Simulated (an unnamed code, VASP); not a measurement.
**Cross-check of H5C2NO (liquid N-methylformamide at 298 K) between VASP and the unnamed code**

Aim: how closely do two programs agree when they are given the same cell, functional and k mesh? The cell is taken from a series of runs on this material, whose earlier steps may have relaxed, scaled, displaced or heated it; both programs get it as it stands.

Main program and level: unnamed code; plane waves, with VASP 6.6.1 beside it; PBE.

### Step 1. Set-up

The cell holds 108 atoms: 24 C, 12 N, 12 O and 60 H. Cell: a = 10.550 Å, b = 10.550 Å, c = 10.550 Å, α = 90.0°, β = 90.0°, γ = 90.0°. As first built, before any earlier steps moved the atoms or strained the cell (in the runner's words): 12 N-methylformamide placed at random, at 1 g/cm^3; overlaps pushed apart, then 10 ps at 398 K with MMFF94 bonds, angles, torsions, charges and radii (Halgren, J. Comput. Chem. 17, 490 (1996)) in harmonic and 12-6 forms. Snapshot after 20 ps at 298 K and fixed volume.

### Step 2. The unnamed code: single point, PBE

The unnamed code runs on its default PAW (the set named soft_2) files.

A single point takes one fixed geometry, so differences don't come from the geometry; what else differs is listed under the comparison.

Input file input.yaml:

```yaml
crystal:
  lattice:
    - [10.55022, 0.0, 0.0]
    - [0.0, 10.55022, 0.0]
    - [0.0, 0.0, 10.55022]
  atoms:
    - { symbol: C, position: [0.4234, 0.99094, 0.26126] }
    - { symbol: "N", position: [0.29106, 0.97238, 0.25605] }
    - { symbol: C, position: [0.21021, 0.04448, 0.32787] }
    - { symbol: O, position: [0.24104, 0.1245, 0.40725] }
    - { symbol: H, position: [0.46374, 0.96394, 0.1691] }
    - { symbol: H, position: [0.43831, 0.0947, 0.27716] }
    - { symbol: H, position: [0.46114, 0.93725, 0.34196] }
    - { symbol: H, position: [0.254, 0.91694, 0.18797] }
    - { symbol: H, position: [0.10942, 0.02216, 0.30678] }
    - { symbol: C, position: [0.08983, 0.5436, 0.84078] }
    - { symbol: "N", position: [0.03694, 0.59709, 0.96044] }
    - { symbol: C, position: [0.91656, 0.64548, 0.95803] }
    - { symbol: O, position: [0.85609, 0.64877, 0.85787] }
    - { symbol: H, position: [0.03344, 0.56083, 0.75686] }
    - { symbol: H, position: [0.18492, 0.57813, 0.821] }
    - { symbol: H, position: [0.08668, 0.4443, 0.85816] }
    - { symbol: H, position: [0.09604, 0.60925, 0.04104] }
    - { symbol: H, position: [0.88864, 0.68952, 0.04864] }
    - { symbol: C, position: [0.62528, 0.29058, 0.20257] }
    - { symbol: "N", position: [0.71066, 0.3928, 0.18521] }
    - { symbol: C, position: [0.79973, 0.40998, 0.28219] }
    - { symbol: O, position: [0.83581, 0.32976, 0.3562] }
    - { symbol: H, position: [0.66873, 0.20801, 0.24055] }
    - { symbol: H, position: [0.55367, 0.32111, 0.27537] }
    - { symbol: H, position: [0.57592, 0.2631, 0.11257] }
    - { symbol: H, position: [0.69438, 0.47213, 0.13072] }
    - { symbol: H, position: [0.85191, 0.49757, 0.26298] }
    - { symbol: C, position: [0.2724, 0.22749, 0.67174] }
    - { symbol: "N", position: [0.36757, 0.26841, 0.57319] }
    - { symbol: C, position: [0.45008, 0.36755, 0.59925] }
    - { symbol: O, position: [0.47152, 0.41012, 0.70355] }
    - { symbol: H, position: [0.1804, 0.25896, 0.62851] }
    - { symbol: H, position: [0.28249, 0.12317, 0.67763] }
    - { symbol: H, position: [0.29218, 0.27089, 0.76522] }
    - { symbol: H, position: [0.35204, 0.24402, 0.48255] }
    - { symbol: H, position: [0.50126, 0.39435, 0.51531] }
    - { symbol: C, position: [0.38884, 0.47898, 0.05607] }
    - { symbol: "N", position: [0.46402, 0.49836, 0.94457] }
    - { symbol: C, position: [0.56318, 0.57554, 0.95348] }
    - { symbol: O, position: [0.61737, 0.60559, 0.05319] }
    - { symbol: H, position: [0.41104, 0.55403, 0.13027] }
    - { symbol: H, position: [0.29051, 0.49004, 0.02929] }
    - { symbol: H, position: [0.41732, 0.38405, 0.09084] }
    - { symbol: H, position: [0.44124, 0.46404, 0.85283] }
    - { symbol: H, position: [0.60455, 0.58936, 0.86302] }
    - { symbol: C, position: [0.10714, 0.30938, 0.14613] }
    - { symbol: "N", position: [0.15379, 0.35894, 0.26342] }
    - { symbol: C, position: [0.15437, 0.48102, 0.30111] }
    - { symbol: O, position: [0.13868, 0.57439, 0.23104] }
    - { symbol: H, position: [0.03066, 0.23466, 0.166] }
    - { symbol: H, position: [0.07688, 0.392, 0.09112] }
    - { symbol: H, position: [0.1746, 0.26526, 0.08852] }
    - { symbol: H, position: [0.18889, 0.29191, 0.32196] }
    - { symbol: H, position: [0.1727, 0.49486, 0.40174] }
    - { symbol: C, position: [0.72027, 0.65787, 0.46938] }
    - { symbol: "N", position: [0.65502, 0.70914, 0.36444] }
    - { symbol: C, position: [0.69654, 0.77252, 0.26166] }
    - { symbol: O, position: [0.79929, 0.82381, 0.25284] }
    - { symbol: H, position: [0.70741, 0.72608, 0.54173] }
    - { symbol: H, position: [0.68948, 0.56745, 0.50164] }
    - { symbol: H, position: [0.82688, 0.65344, 0.44961] }
    - { symbol: H, position: [0.56724, 0.6689, 0.35526] }
    - { symbol: H, position: [0.62683, 0.7678, 0.18307] }
    - { symbol: C, position: [0.91076, 0.04218, 0.52647] }
    - { symbol: "N", position: [0.93381, 0.92902, 0.45103] }
    - { symbol: C, position: [0.03637, 0.8553, 0.48339] }
    - { symbol: O, position: [0.11439, 0.88694, 0.56368] }
    - { symbol: H, position: [0.89837, 0.00772, 0.62354] }
    - { symbol: H, position: [0.99656, 0.10234, 0.51753] }
    - { symbol: H, position: [0.82234, 0.08012, 0.49233] }
    - { symbol: H, position: [0.86747, 0.89966, 0.38567] }
    - { symbol: H, position: [0.0361, 0.76504, 0.43094] }
    - { symbol: C, position: [0.43019, 0.71784, 0.61199] }
    - { symbol: "N", position: [0.34293, 0.75028, 0.5142] }
    - { symbol: C, position: [0.33459, 0.68751, 0.4009] }
    - { symbol: O, position: [0.39147, 0.59237, 0.37633] }
    - { symbol: H, position: [0.486, 0.62912, 0.59431] }
    - { symbol: H, position: [0.50319, 0.79687, 0.60068] }
    - { symbol: H, position: [0.38094, 0.71205, 0.70091] }
    - { symbol: H, position: [0.29138, 0.82991, 0.5211] }
    - { symbol: H, position: [0.26049, 0.72041, 0.33793] }
    - { symbol: C, position: [0.5734, 0.08163, 0.70623] }
    - { symbol: "N", position: [0.68453, 0.02472, 0.76859] }
    - { symbol: C, position: [0.68355, 0.90622, 0.8184] }
    - { symbol: O, position: [0.59091, 0.83643, 0.81722] }
    - { symbol: H, position: [0.50269, 0.00822, 0.6847] }
    - { symbol: H, position: [0.52838, 0.15815, 0.75888] }
    - { symbol: H, position: [0.60219, 0.11725, 0.61416] }
    - { symbol: H, position: [0.7594, 0.08272, 0.79397] }
    - { symbol: H, position: [0.76756, 0.88284, 0.86736] }
    - { symbol: C, position: [0.83758, 0.35709, 0.64904] }
    - { symbol: "N", position: [0.82351, 0.40452, 0.77365] }
    - { symbol: C, position: [0.82686, 0.32466, 0.87389] }
    - { symbol: O, position: [0.84652, 0.2092, 0.87863] }
    - { symbol: H, position: [0.84725, 0.25119, 0.65031] }
    - { symbol: H, position: [0.75804, 0.38077, 0.5898] }
    - { symbol: H, position: [0.92497, 0.40234, 0.61175] }
    - { symbol: H, position: [0.81579, 0.4987, 0.78519] }
    - { symbol: H, position: [0.84381, 0.38787, 0.94903] }
    - { symbol: C, position: [0.0995, 0.98133, 0.85934] }
    - { symbol: "N", position: [0.00652, 0.00622, 0.96311] }
    - { symbol: C, position: [0.01902, 0.94153, 0.07279] }
    - { symbol: O, position: [0.10708, 0.87791, 0.10483] }
    - { symbol: H, position: [0.09056, 0.88136, 0.84738] }
    - { symbol: H, position: [0.05765, 0.03338, 0.77604] }
    - { symbol: H, position: [0.19944, 0.00987, 0.86947] }
    - { symbol: H, position: [0.93444, 0.06673, 0.95501] }
    - { symbol: H, position: [0.94476, 0.96828, 0.13852] }
kpoints:
  mp_grid: { grid: [1, 1, 1] }
hamiltonian:
  xc: pbe
scf:
  occupations: { method: fermi_dirac, width: 0.05 }
output:
  forces: true
  eigenvalues: true
  populations: true
  stress: true
```

Run with:

```sh
$ dft run input.yaml --threads 4 --pin off --max-ram 8192MiB --backend cpu --events-out ev --progress --plain --runs-dir out
```

Numbers of over 12 decimals in the logs are rounded to 6 here.

Output:

```text
Engine: dft, aarch64-unknown-linux-gnu
Pseudopotentials: kind: paw
Pseudopotential: C, paw, valence charge 4, recommended cutoff 420 eV (normal), C.paw
Pseudopotential: N, paw, valence charge 5, recommended cutoff 420 eV (normal), N.paw
Pseudopotential: O, paw, valence charge 6, recommended cutoff 420 eV (normal), O.paw
Pseudopotential: H, paw, valence charge 1, recommended cutoff 420 eV (normal), H.paw
Functional definition: PBE
  parameter kappa = 0.804
  parameter beta = 0.066725
  exchange = pbe_x(kappa = kappa, mu = beta*pi^2/3)
  correlation = pbe_c(beta = beta)
Crystal: 108 atoms, lattice volume = 1174.315 Å³
Basis set: ecut = 420 eV, 22983 PW (Γ), exchange–correlation on 144×144×144 points (8 copies of the dense FFT grid, shifted against one another)
Bands: 252, of which v1, the nominal top of the filled ones, is band 144 counted from 1 (143 counted from 0)
Symmetry: 1 space group operations
Space group: P1 (ITA 1), of the structure as read, at distance tolerance 1.1e-4 Å
k-points: 1
Non-local potential: C, projectors of the file, l = 0: 2, l = 1: 2, l = 2: 1
Non-local potential: N, projectors of the file, l = 0: 2, l = 1: 2, l = 2: 1
Non-local potential: O, projectors of the file, l = 0: 2, l = 1: 2, l = 2: 1
Non-local potential: H, projectors of the file, l = 0: 2, l = 1: 1
PAW form: soft (Blöchl's): semilocal exchange-correlation on the pseudo side does not see the compensation charge
PAW one-centre angular grid: C, 110 points (default); XC on 64 Gauss nodes
PAW one-centre angular grid: N, 110 points (default); XC on 64 Gauss nodes
PAW one-centre angular grid: O, 110 points (default); XC on 64 Gauss nodes
PAW one-centre angular grid: H, 110 points (default); XC on 64 Gauss nodes
Initial density: superposition of atomic densities (neutral atoms: chi_scale 0, normalization atom), corrected by the library's trained network
Initial wavefunctions: pseudopotential atomic-orbital guess
Functional: x = pbe(κ = 0.804, μ = 0.219515), c = pbe(β = 0.066725)
SCF iter   1: F=—  HF=-18397.519059 eV  |F-HF|=—  |Δ(HF+E_count)|=         —  Δρ=6.91e-3  dr2=5.71e-1  ethr=1.77e-3  ⟨swp⟩=6.0  Hψ=1167  notcnv=0  defer=23
preconditioner: auto → Resta (q_TF=auto, 2.159 Å⁻¹)  ε∞=2.3  [insulator: Δε(μ)=4.428 eV  Ē_g=16.242 eV  σ=0.050 eV  W_gap=1.00  n_scr=202 (ndim 8)  ℏωp=18.4 eV  f_vac=0.260  D(μ)=0.00/eV (n_scr^D=0)  ε∞_Penn≈2.3]
SCF iter   2: F=—  HF=-18397.426993 eV  |F-HF|=—  |Δ(HF+E_count)|=   9.21e-2  Δρ=3.88e-3  dr2=1.37e-1  ethr=1.98e-4  ⟨swp⟩=2.0  Hψ=441  notcnv=0  defer=100
SCF iter   3: F=—  HF=-18397.410791 eV  |F-HF|=—  |Δ(HF+E_count)|=   1.62e-2  Δρ=1.62e-3  dr2=3.73e-2  ethr=4.74e-5  ⟨swp⟩=3.0  Hψ=304  notcnv=0  defer=100
SCF iter   4: F=—  HF=-18397.410367 eV  |F-HF|=—  |Δ(HF+E_count)|=   4.24e-4  Δρ=7.77e-4  dr2=1.00e-2  ethr=1.29e-5  ⟨swp⟩=3.0  Hψ=292  notcnv=0  defer=100
SCF iter   5: F=—  HF=-18397.409508 eV  |F-HF|=—  |Δ(HF+E_count)|=   8.59e-4  Δρ=2.17e-4  dr2=1.03e-3  ethr=3.49e-6  ⟨swp⟩=2.0  Hψ=280  notcnv=0  defer=100
SCF iter   6: F=—  HF=-18397.409447 eV  |F-HF|=—  |Δ(HF+E_count)|=   6.07e-5  Δρ=1.03e-4  dr2=1.49e-4  ethr=3.57e-7  ⟨swp⟩=2.0  Hψ=293  notcnv=0  defer=100
SCF iter   7: F=—  HF=-18397.409444 eV  |F-HF|=—  |Δ(HF+E_count)|=   3.14e-6  Δρ=4.41e-5  dr2=2.19e-5  ethr=5.17e-8  ⟨swp⟩=2.0  Hψ=430  notcnv=0  defer=100
SCF iter   8: F=—  HF=-18397.410475 eV  |F-HF|=—  |Δ(HF+E_count)|=   1.03e-3  Δρ=1.33e-5  dr2=1.71e-6  ethr=7.59e-9  ⟨swp⟩=2.0  Hψ=296  notcnv=0  defer=100
SCF iter   9: F=—  HF=-18397.410476 eV  |F-HF|=—  |Δ(HF+E_count)|=   4.11e-7  Δρ=4.88e-6  dr2=2.97e-7  ethr=5.92e-10  ⟨swp⟩=2.0  Hψ=236  notcnv=0  defer=100
SCF iter  10: F=—  HF=-18397.410476 eV  |F-HF|=—  |Δ(HF+E_count)|=   8.08e-9  Δρ=3.92e-6  dr2=1.73e-7  ethr=3.47e-11  ⟨swp⟩=15.0  Hψ=1619  notcnv=0
SCF iter  11: F=-18397.410476 eV  HF=-18397.410476 eV  |F-HF|=1.44e-9  |Δ(HF+E_count)|=   3.19e-8  Δρ=7.64e-7  dr2=6.16e-9  ethr=3.47e-11  ⟨swp⟩=2.0  Hψ=695  notcnv=0
SCF 1 converged in 11 iterations: F = -18397.410476 eV  dr2 = 6.16e-9
  greatest PAW one-centre occupation: 0.877 electrons in one spin orbital (limit 2), on the O atom at site 75 (counted from 0), in its partial waves of l = 0
SCF converged after 11 iterations
Free energy (F): -18397.410476 eV
Harris-Foulkes:  -18397.410476 eV  (|F-HF|=1.44e-9)
Internal energy: -18397.410476 eV  (E = F + TS)
E sigma→0 (E₀):  -18397.410476 eV
Fermi energy:    1.345902 eV
--- Per-component energies (eV) ---
  E_band       = -2440.854810
  E_kinetic    = 6712.257308
  E_local      = -22411.413354  (includes V_loc(G=0)·N_el)
  E_nonlocal   = 1889.131361
  E_hartree    = 8194.214350
  E_xc         = -3278.749549
  E_vxc        = -4140.064363  (∫ρ·V_xc dr)
  E_paw        = -5856.032275  (= ΣΔE_a)
  E_vpaw       = -879.143427  (= ΣTr[D̂ρ^β])
  E_aug_tail   = -0.050653  (compensation charges beyond the density's cutoff)
[...]
atom  42  H     -0.53168074    -0.44476203     0.22626560
  atom  43  H     -0.88424940     0.27917328     0.45224764
  atom  44  H      0.12784393     0.43378676     1.20175758
  atom  45  H      0.77844077     0.81410516    -1.30685305
  atom  46  C     -2.05565571     0.33885002     0.55061113
  atom  47  N      0.35107628    -0.16799880     0.37545931
  atom  48  C      0.08556656     0.28235392    -1.11147013
  atom  49  O     -0.49988259    -0.33708905     0.05890729
  atom  50  H      0.61230331     1.23787668    -0.40119193
  atom  51  H     -0.69965881    -0.21202845    -0.05681070
  atom  52  H      1.70392421    -0.97056122    -0.81085996
  atom  53  H     -0.09324567    -0.14934896     0.75994964
  atom  54  H      0.19402873    -0.20714764     0.51222206
  atom  55  C      3.13043481     1.19181269    -0.22375669
  atom  56  N     -1.77894026    -1.03720246    -1.37042399
  atom  57  C     -1.39454529    -0.92363632     0.27986670
  atom  58  O      1.57397439     0.82455026    -0.31399078
  atom  59  H      0.20912810     0.53646934     1.69966668
  atom  60  H     -0.60725733    -0.94493978    -0.05476961
  atom  61  H     -1.22936509    -0.02468932     0.19359452
  atom  62  H     -0.11578188     0.07255945    -0.32682410
  atom  63  H      0.08656970     0.27964426     0.11291622
  atom  64  C      0.72776069    -0.97526005    -0.24267359
  atom  65  N      1.06001739    -0.55866319     0.58206952
[...]
atom 101  N      2.27178487    -1.23219872     0.15807753
  atom 102  C     -1.88359597     2.93596274    -0.63717061
  atom 103  O      2.35525779    -2.35153244     0.32193044
  atom 104  H      0.45203505    -0.95637542    -0.69748276
  atom 105  H      0.64827182    -0.71584084     0.47417386
  atom 106  H     -0.29518295     0.08650388     0.60633976
  atom 107  H     -0.63331759     0.82476371    -0.38068480
  atom 108  H     -0.89324790    -0.14214260     0.57002070
  max |Σ_I F_I| component: 2.69e-5 eV/Å
--- Stress (GPa, compression-positive) ---
        2.730054      -0.104474       0.555078
       -0.104474       1.854985       0.410113
        0.555080       0.410113       2.503483
  P = ⅓ Tr σ = 2.3628 GPa (23.628 kbar)
--- Band table (eV) ---
  k-point 0: bands = [... 140 lower, -1.0605, -0.9935, -0.9251, -0.6673, 3.3820, 3.4165, 3.5162, 3.5796, ... 104 higher]
--- Löwdin populations: 108 sites ---
  site symbol       q [e]
     0      C      4.3375
     1      N      5.2509
     2      C      3.6902
     3      O      6.4618
     4      H      0.7840
     5      H      0.8152
     6      H      0.8060
     7      H      0.6609
     8      H      0.8387
     9      C      4.3680
    10      N      5.2665
    11      C      3.6962
    12      O      6.4495
    13      H      0.7815
    14      H      0.7921
    15      H      0.7977
    16      H      0.6780
    17      H      0.8153
    18      C      4.3443
    19      N      5.2815
    20      C      3.6952
    21      O      6.4309
    22      H      0.7748
    23      H      0.8336
[...]
100      N      5.2804
   101      C      3.6815
   102      O      6.4414
   103      H      0.7758
   104      H      0.8028
   105      H      0.8033
   106      H      0.6726
   107      H      0.8431
  spilling = 0.014007 (of n_electrons = 288.000000)
```

It took 12 s on 4 threads of Arm Neoverse V1, shared host; peak memory 1.2 GiB.

The run ends at a pressure of 2.36 GPa, with forces up to 3.7 eV/Å.

### Step 3. VASP: single point, PBE

The same cell, functional, mesh and smearing now go to VASP, with its own data sets.

Lines of VASP's logs that name or quote its potential files are left out.

Input file INCAR:

```
SYSTEM = H5C2NO
PREC = Accurate
ENCUT = 600
EDIFF = 1E-06
NELM = 120
ISMEAR = -1
SIGMA = 0.05
LREAL = Auto
ALGO = Normal
GGA = PE
NBANDS = 224
LORBIT = 11
LWAVE = .FALSE.
LCHARG = .FALSE.
ISIF = 2
LASPH = .TRUE.
GGA_COMPAT = .FALSE.
EFERMI = MIDGAP
NCORE = 2
```

Input file POSCAR:

```
H5C2NO
1.0
   10.5502200000      0.0000000000      0.0000000000
    0.0000000000     10.5502200000      0.0000000000
    0.0000000000      0.0000000000     10.5502200000
C N O H
24 12 12 60
Direct
    0.4234000000      0.9909400000      0.2612600000
    0.2102100000      0.0444800000      0.3278700000
    0.0898300000      0.5436000000      0.8407800000
    0.9165600000      0.6454800000      0.9580300000
    0.6252800000      0.2905800000      0.2025700000
    0.7997300000      0.4099800000      0.2821900000
    0.2724000000      0.2274900000      0.6717400000
    0.4500800000      0.3675500000      0.5992500000
    0.3888400000      0.4789800000      0.0560700000
    0.5631800000      0.5755400000      0.9534800000
    0.1071400000      0.3093800000      0.1461300000
    0.1543700000      0.4810200000      0.3011100000
    0.7202700000      0.6578700000      0.4693800000
    0.6965400000      0.7725200000      0.2616600000
    0.9107600000      0.0421800000      0.5264700000
    0.0363700000      0.8553000000      0.4833900000
    0.4301900000      0.7178400000      0.6119900000
    0.3345900000      0.6875100000      0.4009000000
    0.5734000000      0.0816300000      0.7062300000
    0.6835500000      0.9062200000      0.8184000000
    0.8375800000      0.3570900000      0.6490400000
    0.8268600000      0.3246600000      0.8738900000
    0.0995000000      0.9813300000      0.8593400000
    0.0190200000      0.9415300000      0.0727900000
    0.2910600000      0.9723800000      0.2560500000
    0.0369400000      0.5970900000      0.9604400000
    0.7106600000      0.3928000000      0.1852100000
    0.3675700000      0.2684100000      0.5731900000
    0.4640200000      0.4983600000      0.9445700000
    0.1537900000      0.3589400000      0.2634200000
[... 72 atom lines left out ...]
    0.8438100000      0.3878700000      0.9490300000
    0.0905600000      0.8813600000      0.8473800000
    0.0576500000      0.0333800000      0.7760400000
    0.1994400000      0.0098700000      0.8694700000
    0.9344400000      0.0667300000      0.9550100000
    0.9447600000      0.9682800000      0.1385200000
```

Input file KPOINTS:

```
Automatic mesh
0
Gamma
1 1 1
0 0 0
```

The projector-augmented-wave data sets are C, N, O and H (PBE family, release 64).

Run with:

```sh
$ mpirun -np 8 vasp_gam
```

Output:

```text
[banner, memory and clock lines left out]
running    8 mpi-ranks, on    1 nodes
[...]
LDA part: xc-table for (Slater+PW92), standard interpolation
 POSCAR, INCAR and KPOINTS ok, starting setup
[...]
entering main loop
       N       E                     dE             d eps       ncg     rms          rms(c)
DAV:   1     0.236887486303E+04    0.23689E+04   -0.15901E+05   456   0.132E+03
DAV:   2    -0.374374621842E+03   -0.27432E+04   -0.25521E+04   568   0.302E+02
DAV:   3    -0.666429307390E+03   -0.29205E+03   -0.28918E+03   568   0.102E+02
DAV:   4    -0.673150883308E+03   -0.67216E+01   -0.66990E+01   552   0.176E+01
[...]
DAV:  17    -0.619243869123E+03    0.66667E-05   -0.12477E-05   552   0.115E-02    0.433E-03
DAV:  18    -0.619243866905E+03    0.22180E-05   -0.30306E-06   496   0.724E-03    0.244E-03
DAV:  19    -0.619243866468E+03    0.43711E-06   -0.14153E-06   424   0.370E-03
   1 F= -.61924387E+03 E0= -.61924387E+03  d E =-.176476E-16
```

OUTCAR, selected parts (step 3):

```text
  FREE ENERGIE OF THE ION-ELECTRON SYSTEM (eV)
  ---------------------------------------------------
  free  energy   TOTEN  =      -619.2438664679 eV

  energy  without entropy=     -619.2438664679  energy(sigma->0) =     -619.24386647
```

The run ends at a pressure of 2.49 GPa, with forces up to 4.3 eV/Å.

### Step 4. Side by side

Known differences besides the potentials themselves: the cutoff is 420 eV in the unnamed code and 600 eV in VASP (PREC = Accurate, projectors in real space). Total energies have different zeros and are not compared.

Compared:

| quantity | unnamed code | VASP | difference |
| --- | --- | --- | --- |
| pressure (GPa) | 2.36 | 2.49 | -0.13 |
| gap on the k mesh (eV) | 4.049 | 4.044 | +0.006 |

Forces on 7 of the 108 atoms, those with the largest forces and the largest differences (eV/Å; atoms numbered as in POSCAR):

| atom | unnamed code x, y, z | VASP x, y, z |
| --- | --- | --- |
| C6 | -0.134, 0.050, -3.200 | -0.258, 0.385, -3.493 |
| C8 | -1.529, -2.826, -1.363 | -1.592, -2.987, -1.786 |
| C13 | 3.130, 1.192, -0.224 | 3.137, 1.180, -0.197 |
| C18 | -1.555, 2.175, 2.229 | -1.828, 2.606, 2.323 |
| C24 | -1.884, 2.936, -0.637 | -2.292, 3.217, -0.763 |
| O45 | 2.340, -2.770, -0.874 | 2.609, -3.227, -0.999 |
| O48 | 2.355, -2.352, 0.322 | 2.782, -2.648, 0.488 |

The forces differ by 121 meV/Å r.m.s., which is 12.3 % of the r.m.s. force of 0.984 eV/Å (both taken over all components). A gap on the mesh is an upper bound, since the band edges may lie between its points.

### Step 5. Summary of results

| Item | Value |
| --- | --- |
| r.m.s. force difference (single point, PBE) | 12 % of the r.m.s. force |

The r.m.s. force difference is 12 % of the r.m.s. force (single point, PBE), beyond the 3 % picked in this series as the mark of a large difference. What causes the difference of the single point, PBE pair stays open here. Such differences can come from data sets, numerical settings and the points named under the comparisons, not from the functional's error against experiment.

[Lines on the potential files, build, host, timing and source positions are cut from VASP's logs without a mark.]

[Logs are printed without paths, hosts, clocks, repeated set-up lines and the standing remarks that a program may print on its own settings, such as how far it seeks lower states.]

[Hosts, paths, dates, database ids (printed as entryN), source tags and the programs' standing remarks are cut or masked in the printed files.]

[VASP runs that did not converge can be left out without a line of their own.]

[The MMFF94 radii named for the starting cell were scaled by 0.96; in molecules described by MMFF94, hydrogen bound to N, O or S took a small fixed 12-6 site in their place.]
